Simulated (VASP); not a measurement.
# Si30O (a cell with a defect) in VASP: further runs

Runs on Si30O (a cell with a defect). Level: PBE. Tasks: single point.

All numbers are computed with VASP 6.6.1; they aren't measurements. Logs are shortened: lines on timing, memory, paths and dates and some standing lists are left out, and cuts for length are marked.

## (1) The cell of the first run

The cell holds a defect, 31 atoms: a = 9.474 Å, b = 9.474 Å, c = 9.474 Å, α = 109.47°, β = 109.47°, γ = 109.47°.

## (2) Single point, PBE

Input file INCAR:

```
SYSTEM = Si30O
ALGO = Normal
EDIFF = 1E-6
ENCUT = 520
GGA = PE
GGA_COMPAT = .FALSE.
ISIF = 2
ISMEAR = -1
LASPH = .TRUE.
LCHARG = .FALSE.
LREAL = Auto
LWAVE = .FALSE.
NBANDS = 84
NELM = 120
PREC = Accurate
SIGMA = 0.01
```

Input file KPOINTS:

```
Automatic mesh
0
Gamma
  1 1 1
  0.25 0.25 0.25
```

Input file POSCAR:

```
Si30O
1.0
   -5.4697269702      5.4697269702      5.4697269702
    5.4697269702     -5.4697269702      5.4697269702
    5.4697269702      5.4697269702     -5.4697269702
Si O
30 1
Direct
   -0.0018616580     -0.0036500427      0.2462489572
   -0.0018192428      0.2465150625     -0.0037527801
   -0.0048894066      0.4984722424      0.7457350249
   -0.0049861792      0.7459854711      0.4983533153
    0.2465397095     -0.0002445069     -0.0003868035
    0.2500837102      0.2473302116      0.7506640384
    0.2500712551      0.7509102386      0.2472639742
    0.5008682980      0.0012706193      0.7490570583
    0.5063844617      0.2824528569      0.4990778446
    0.5065005798      0.4993939014      0.2816840282
    0.5009130235      0.7491737578      0.0010116473
    0.7454257869     -0.0015910893      0.4984629485
    0.7483151363      0.2510812789      0.2509732877
    0.7454577409      0.4985276866     -0.0019366526
    0.7242861161      0.7162746918      0.7159673993
   -0.0022368161     -0.0006783901      0.4980644109
   -0.0107939726      0.2420524606      0.2419180741
   -0.0021514210      0.4983026938     -0.0009323894
   -0.0062443286      0.7494019044      0.7492679572
    0.2581257312      0.0146312793      0.2588286806
    0.2580030439      0.2588291170      0.0142477523
    0.2455682582      0.4979302718      0.7584602455
    0.2455077866      0.7588735820      0.4979075213
    0.4973377357     -0.0021118793     -0.0022518465
    0.4980912192      0.2541250893      0.7386427848
    0.4981182309      0.7390838919      0.2539222067
    0.7427578302     -0.0163888748      0.7429999555
    0.7421605835      0.2484829605      0.4982317453
    0.7423547293      0.4983363849      0.2481870799
    0.7428073759      0.7431198954     -0.0166480827
    0.5584651374      0.5019840817      0.5009881099
```

Potentials or basis: VASP PAW PBE potentials, release 64 (Si, O).

The run is started by

```bash
> cat potpaw_PBE.64/Si/POTCAR potpaw_PBE.64/O/POTCAR > POTCAR
> mpirun -np 1 vasp_std > vasp.out
```

OUTCAR:

```text
SYSTEM = Si30O
   EDIFF = 1E-6
   ENCUT = 520
   GGA = PE
   ISIF = 2
   ISMEAR = -1
   LASPH = .TRUE.
   LREAL = Auto
   NELM = 120
   PREC = Accurate

 ion  position               nearest neighbor table
   1  0.998  0.996  0.246-  20 2.37  17 2.37  16 2.38  30 2.44
   2  0.998  0.247  0.996-  21 2.37  17 2.37  18 2.38  27 2.44
   3  0.995  0.498  0.746-  22 2.34  28 2.37  19 2.37  18 2.39
   4  0.995  0.746  0.498-  23 2.34  29 2.37  19 2.37  16 2.39
   5  0.247  1.000  1.000-  21 2.37  20 2.38  19 2.38  24 2.39
   6  0.250  0.247  0.751-  22 2.37  25 2.37  16 2.38  21 2.44
[... 8 lines left out ...]
  15  0.724  0.716  0.716-  31 1.93  19 2.36  27 2.40  30 2.40
  16  0.998  0.999  0.498-   1 2.38   6 2.38  12 2.39   4 2.39
  17  0.989  0.242  0.242-  13 2.34   1 2.37   2 2.37
  18  0.998  0.498  0.999-   2 2.38   7 2.38  14 2.39   3 2.39
  19  0.994  0.749  0.749-  15 2.36   4 2.37   3 2.37   5 2.38
  20  0.258  0.015  0.259-   1 2.37   5 2.38   9 2.40   7 2.44
  21  0.258  0.259  0.014-   2 2.37   5 2.37  10 2.40   6 2.44
  22  0.246  0.498  0.758-   3 2.34   6 2.37  11 2.37
  23  0.246  0.759  0.498-   4 2.34   7 2.37   8 2.37
  24  0.497  0.998  0.998-  11 2.38   8 2.38   5 2.39  13 2.39
  25  0.498  0.254  0.739-   6 2.37  14 2.38   9 2.40   8 2.44
  26  0.498  0.739  0.254-   7 2.37  12 2.38  10 2.40  11 2.44
  27  0.743  0.984  0.743-   8 2.37  12 2.37  15 2.40   2 2.44
  28  0.742  0.248  0.498-   9 2.36   3 2.37  13 2.37  12 2.38
  29  0.742  0.498  0.248-  10 2.36   4 2.37  13 2.37  14 2.38
  30  0.743  0.743  0.983-  11 2.37  14 2.38  15 2.40   1 2.44
  31  0.558  0.502  0.501-  15 1.93  10 1.96   9 1.96

  LATTYP: Found a body centered cubic cell.
 ALAT       =    10.9394539404

  Lattice vectors:

 A1 = (  -5.4697269702,   5.4697269702,   5.4697269702)
 A2 = (   5.4697269702,  -5.4697269702,   5.4697269702)
 A3 = (   5.4697269702,   5.4697269702,  -5.4697269702)

Analysis of symmetry for initial positions (statically):
=====================================================================
 Subroutine PRICEL returns:
 Original cell was already a primitive cell.

 Routine SETGRP: Setting up the symmetry group for a
 body centered cubic supercell.

 Subroutine GETGRP returns: Found  1 space group operations
 (whereof  1 operations were pure point group operations)
 out of a pool of 48 trial point group operations.

The static configuration has the point symmetry C_1 .

Analysis of symmetry for dynamics (positions and initial velocities):
=====================================================================
 Subroutine PRICEL returns:
[... 144 lines left out ...]
   LREAL  =      T    real-space projection
   EDIFFG = 0.1E-04   stopping-criterion for IOM
   NSW    =      0    number of steps for IOM
[... 5 lines left out ...]
   TEBEG  =    0.0;   TEEND  =   0.0 temperature during run
   PSTRESS=    0.0 pullay stress
   NELECT =     126.0000    total number of electrons
   NUPDOWN=      -1.0000    fix difference up-down
   EMIN   =  10.00;   EMAX   =-10.00  energy-range for DOS
   EFERMI =   0.00;   METHOD = LEGACY
   ISMEAR =    -1;   SIGMA  =   0.01  broadening in eV -4-tet -1-fermi 0-gaus
   EFERMI_NEDOS =   21; number of points for ismear=-14 and -15
   IALGO  =     38    algorithm
   IMIX   =      4    mixing-type and parameters
     AMIX     =   0.40;   BMIX     =  1.00
     AMIX_MAG =   1.60;   BMIX_MAG =  1.00
  volume/ion in A,a.u.               =      21.12       142.49
  Fermi-wavevector in a.u.,A,eV,Ry     =   0.945249  1.786261 12.156736  0.893495
  Thomas-Fermi vector in A             =   2.073132
   LORBIT       =      0    0 simple, 1 ext, 2 COOP (PROOUT), +10 PAW based schemes
   GGA     = PE    functional components
   LHFCALC =     F    Hartree Fock is set to
   AEXX    =    0.0000 exact exchange contribution
   IVDW    =     0    specifies the selected vdW correction
   LEPSILON=     F    determine dielectric tensor
   LRPA    =     F    only Hartree local field effects (RPA)
 non-spin polarized calculation
  energy-cutoff  :      520.00
  volume of cell :      654.57
 maximum number of plane-waves:     17604
 NGX is ok and might be reduce to    70
   NGX = 35   NGY = 35   NGZ = 35

 number of electron     126.0000002 magnetization

 Free energy of the ion-electron system (eV)
  ---------------------------------------------------
  ext. energy  EPLUGINS =         0.00000000
  ---------------------------------------------------
  free energy    TOTEN  =      -164.15097164 eV

  energy without entropy =     -164.15097086  energy(sigma->0) =     -164.15097125

 E-fermi :   5.4480     XC(G=0):  -9.1294

 val. band max:        5.3124268493   @ k =   0.2500   0.2500   0.2500
 cond. band min:       5.5894146613   @ k =   0.2500   0.2500   0.2500
 fundamental gap:      0.2769878120
 Fermi energy:         5.4479834975

 k-point     1 :       0.2500    0.2500    0.2500
  band No.  band energies     occupation
      1     -14.6474      2.00000
      2      -5.8331      2.00000
      3      -5.8317      2.00000
      4      -5.7521      2.00000
      5      -5.3454      2.00000
      6      -4.2426      2.00000
[... 67 lines left out ...]
     74       6.9263      0.00000
     75       6.9806      0.00000
 [bands above 75 left out]

------------------------ aborting loop because EDIFF is reached ----------------------------------------

  FORCE on cell =-STRESS in cart. coord.  units (eV):
  Direction    XX          YY          ZZ          XY          YZ          ZX
  --------------------------------------------------------------------------------------
  -------------------------------------------------------------------------------------
  Total       -9.2674605     -8.9118628     -8.8383381     -5.0353387      4.7445380     -4.9983162
  in kB      -22.6837260    -21.8133385    -21.6333740    -12.3248698     11.6130842    -12.2342505
  external PRESSURE =     -22.0434795 kB  Pullay stress =       0.0000000 kB

 VOLUME and BASIS-vectors are now :
 -----------------------------------------------------------------------------
  energy-cutoff  :      520.00
  volume of cell :      654.57
      direct lattice vectors                 reciprocal lattice vectors
    -5.469726970  5.469726970  5.469726970     0.000000000  0.091412241  0.091412241
     5.469726970 -5.469726970  5.469726970     0.091412241  0.000000000  0.091412241
     5.469726970  5.469726970 -5.469726970     0.091412241  0.091412241  0.000000000

 POSITION                                       TOTAL-FORCE (eV/Angst)
 -----------------------------------------------------------------------------------
      1.33713      1.35670      9.56239         0.005195     -0.000839      0.009178
      1.33779      9.56061      1.35895         0.004318      0.009558     -0.003346
      1.36249      6.79544      4.09052         0.001420     -0.001066      0.002691
      1.36374      4.08797      6.79693         0.000076     -0.000114     -0.000309
      9.58750      1.34773      1.34928        -0.004239      0.003584     -0.000473
      4.09087      4.12099     -1.38521         0.004163     -0.006725      0.006397
[... 23 lines left out ...]
      5.38038      5.37696      2.74895         0.007024      0.000551     -0.010873
      2.43133      3.04920      3.06010         0.009690     -0.002662      0.000542
 -----------------------------------------------------------------------------------
    total drift:                                0.025008      0.002583      0.000506

  FREE ENERGIE OF THE ION-ELECTRON SYSTEM (eV)
  ---------------------------------------------------
  free  energy   TOTEN  =      -164.1509716364 eV

  energy  without entropy=     -164.1509708636  energy(sigma->0) =     -164.15097125
```

stdout:

```text
POSCAR found type information on POSCAR SiO
 POSCAR found :  2 types and      31 ions
 scaLAPACK will be used
 LDA part: xc-table for (Slater+PW92), standard interpolation
 POSCAR, INCAR and KPOINTS ok, starting setup
 FFT: planning ... GRIDC
 FFT: planning ... GRID_SOFT
 FFT: planning ... GRID
 WAVECAR not read
 entering main loop
```

It took 2 min on 1 thread of Intel Xeon (Emerald Rapids), shared host; peak memory 0.66 GiB.

What came out:

* Free energy: -164.1510 eV
* Pressure: -2.2 GPa
* Largest force: 0.041 eV/Å

Forces in eV/Å, atoms in the order of the input:
```
Si   0.005 -0.001  0.009
Si   0.004  0.010 -0.003
Si   0.001 -0.001  0.003
Si   0.000  0.000  0.000
Si  -0.004  0.004  0.000
Si   0.004 -0.007  0.006
Si   0.005  0.004 -0.006
Si  -0.003 -0.007 -0.005
Si  -0.018  0.016 -0.033
Si  -0.010 -0.023  0.009
Si  -0.004 -0.007 -0.009
Si  -0.002  0.001  0.006
Si   0.005  0.004  0.004
Si  -0.001  0.003  0.002
Si   0.019  0.012  0.012
Si  -0.001  0.010  0.004
Si  -0.019 -0.017 -0.016
Si   0.000  0.008  0.005
Si  -0.005  0.003  0.004
Si  -0.005 -0.006 -0.004
Si  -0.004 -0.006 -0.009
Si   0.009  0.009 -0.003
Si   0.005 -0.007  0.011
Si  -0.006  0.007  0.006
Si   0.006  0.000 -0.008
Si   0.007 -0.009  0.003
Si   0.008 -0.010  0.006
Si  -0.007  0.009  0.006
Si  -0.006  0.003  0.010
Si   0.007  0.001 -0.011
O    0.010 -0.003  0.001
```

Stress tensor (GPa, compression positive):
```
-2.27 -1.23 -1.22
-1.23 -2.18  1.16
-1.22  1.16 -2.16
```

Levels at points of the mesh, in eV from the Fermi level:
```tsv
k point	band 60	band 61	band 62	band 63	band 64	band 65	band 66	band 67
(0.25, 0.25, 0.25)	-1.02	-1.02	-0.96	-0.14	0.14	0.14	1.08	1.11
```

Caveat: the k points lie up to 0.81 Å⁻¹ apart, too coarse for converged energies, forces and pressures.

## (3) Single point, PBE

Input file INCAR:

```
ALGO = Normal
EDIFF = 1E-6
ENCUT = 520
GGA = PE
GGA_COMPAT = F
ISIF = 2
ISMEAR = -1
LASPH = T
LCHARG = T
LELF = T
LREAL = Auto
LVHAR = T
LWAVE = F
NBANDS = 84
NELECT = 124.0
NELM = 120
PREC = Accurate
SIGMA = 0.01
```

KPOINTS is that of step 2.

Input file POSCAR:

```
Si30O
1.0
   -5.4697269702      5.4697269702      5.4697269702
    5.4697269702     -5.4697269702      5.4697269702
    5.4697269702      5.4697269702     -5.4697269702
Si O
30 1
Direct
   -0.0030826875     -0.0020433730      0.2453192184
   -0.0029771279      0.2450239755     -0.0014632489
   -0.0044670187      0.4998293595      0.7497994778
   -0.0043312323      0.7495964178      0.5004921788
    0.2451931901     -0.0024386956     -0.0019633670
    0.2518783436      0.2529106845      0.7548801081
    0.2517227985      0.7545614037      0.2531509792
    0.4990371348      0.0018766891      0.7473909259
    0.5110001754      0.2831401630      0.5001740995
    0.5111770390      0.4998516784      0.2831092239
    0.4987628795      0.7467204628      0.0018375854
    0.7474401326      0.0020705848      0.5002984639
    0.7459225582      0.2501023772      0.2506745849
    0.7474433823      0.4998812740      0.0025277802
    0.7275654509      0.7163829822      0.7168256274
   -0.0014244421      0.0027253031      0.5001273684
   -0.0163887937      0.2385567646      0.2390474758
   -0.0014265205      0.4997066445      0.0030470918
   -0.0050817473      0.7468919044      0.7474153747
    0.2557811685      0.0172747507      0.2556842924
    0.2557879737      0.2552414998      0.0176052344
    0.2449018849      0.4997955814      0.7615623165
    0.2450755783      0.7617724457      0.5003862228
    0.4956691787     -0.0030086091     -0.0026464061
    0.5005306917      0.2620496966      0.7448109342
    0.5003494787      0.7444449348      0.2621550377
    0.7383561303     -0.0178183813      0.7381686781
    0.7479811164      0.2528162601      0.5003284252
    0.7484337354      0.4998691250      0.2534787829
    0.7383122936      0.7376680618     -0.0173916152
    0.5612566493      0.4996833137      0.5001307089
```

Potentials or basis: VASP PAW PBE potentials, release 64 (Si, O).

The run is started by

```bash
> cat potpaw_PBE.64/Si/POTCAR potpaw_PBE.64/O/POTCAR > POTCAR
> mpirun -np 1 vasp_std > vasp.out
```

Wall time 2.4 min (1 thread of Intel Xeon (Emerald Rapids), shared host); peak memory 0.66 GiB.

It converged, with:

| Item | Value |
| --- | --- |
| Free energy | -174.7886 eV |
| Largest force | 0.028 eV/Å |

Forces in eV/Å, atoms in the order of the input:
```
Si   0.008 -0.010  0.025
Si   0.002  0.025 -0.011
Si  -0.003  0.001  0.005
Si  -0.004  0.004 -0.001
Si   0.016 -0.007  0.001
Si   0.007 -0.002  0.009
Si   0.008  0.024 -0.004
Si  -0.022 -0.009 -0.009
Si  -0.016  0.018  0.003
Si  -0.010  0.004  0.007
Si  -0.014 -0.007 -0.003
Si  -0.002 -0.005 -0.008
Si   0.005  0.008  0.003
Si  -0.002  0.004  0.001
Si  -0.006  0.017  0.013
Si  -0.009  0.016 -0.007
Si  -0.012 -0.009 -0.012
Si  -0.006 -0.012  0.012
Si  -0.006  0.004  0.007
Si   0.010  0.002 -0.010
Si   0.004 -0.010  0.005
Si   0.014 -0.004 -0.013
Si   0.010 -0.012  0.002
Si  -0.005  0.016  0.011
Si  -0.005 -0.011 -0.016
Si  -0.004 -0.006 -0.007
Si   0.022  0.000 -0.004
Si  -0.006 -0.001 -0.003
Si  -0.002 -0.021  0.001
Si   0.019 -0.012  0.002
O    0.007 -0.003  0.000
```

Levels at points of the mesh, in eV from the Fermi level:
```csv
k point,band 60,band 61,band 62,band 63,band 64,band 65
"(0.25, 0.25, 0.25)",-0.37,-0.37,-0.27,0.52,0.88,0.88
```

Caveat: the k points lie up to 0.81 Å⁻¹ apart, too coarse for converged energies, forces and pressures; the cell carries a net charge on a neutralising background, which shifts energy and pressure; the cell is charged against a uniform background, so pressure and absolute levels hang on convention.
